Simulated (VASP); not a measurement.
# ZrTi: single point with PBEsol

The system is ZrTi.

```
Zr Ti
1.0
     3.10899    0.00000    0.00000
    -1.55450    2.69247    0.00000
     0.00000    0.00000    4.94507
Zr Ti
1 1
Direct
  0.00000 0.00000 0.00000
  0.33333 0.66667 0.50000
```

This cell differs from its parent crystal: strain +0.0050 x Voigt [0, 0, 1, 0, 0, 0].

```json
{
  "Program": "VASP 6.6.1",
  "Task": "single point",
  "Functional": "PBEsol",
  "Potentials or basis": "VASP PAW PBE potentials, release 64 (Zr_sv, Ti_sv)",
  "Cutoff": "520 eV",
  "k mesh": "18 × 18 × 10",
  "Occupations": "gaussian, width 0.15 eV",
  "Spin": "no spin polarisation",
  "Dipole correction": "no",
  "Further INCAR settings": "ALGO = Fast; EDIFF = 1e-06; NBANDS = 19"
}
```

```json
{"Pressure": "-4.9 GPa", "Band gap on the k mesh": "zero (bands 12 and 13 overlap by 1.05 eV)"}
```

Stress tensor (GPa, compression positive):
```
-4.66  0.00  0.00
 0.00 -4.66  0.00
 0.00  0.00 -5.36
```

Levels at points of the mesh, in eV from the Fermi level:
```csv
k point,band 8,band 9,band 10,band 11,band 12,band 13,band 14,band 15,band 16,band 17
"(0.00, 0.00, 0.00)",-26.00,-5.81,-2.82,0.75,0.75,0.88,1.01,1.48,1.48,1.56
"(0.50, 0.00, 0.00)",-26.23,-2.70,-2.00,-1.98,-0.41,0.48,0.66,1.23,2.83,4.31
"(0.00, 0.00, 0.50)",-26.01,-4.16,-3.94,0.03,0.11,0.65,0.65,0.73,0.73,2.66
"(0.50, 0.00, 0.50)",-26.23,-2.80,-2.65,-0.92,-0.73,1.02,1.40,2.00,2.50,2.95
```

Run time: 4.4 min on 1 thread of Intel(R) Xeon(R) 6975P-C (Granite Rapids), with other jobs on the host, peak memory 0.29 GiB.

Caveat: the cell differs from its parent crystal (strain +0.0050 x Voigt [0, 0, 1, 0, 0, 0]); the cell stands under tension; the PAW data sets were made with another functional, which shifts forces and pressure a little.
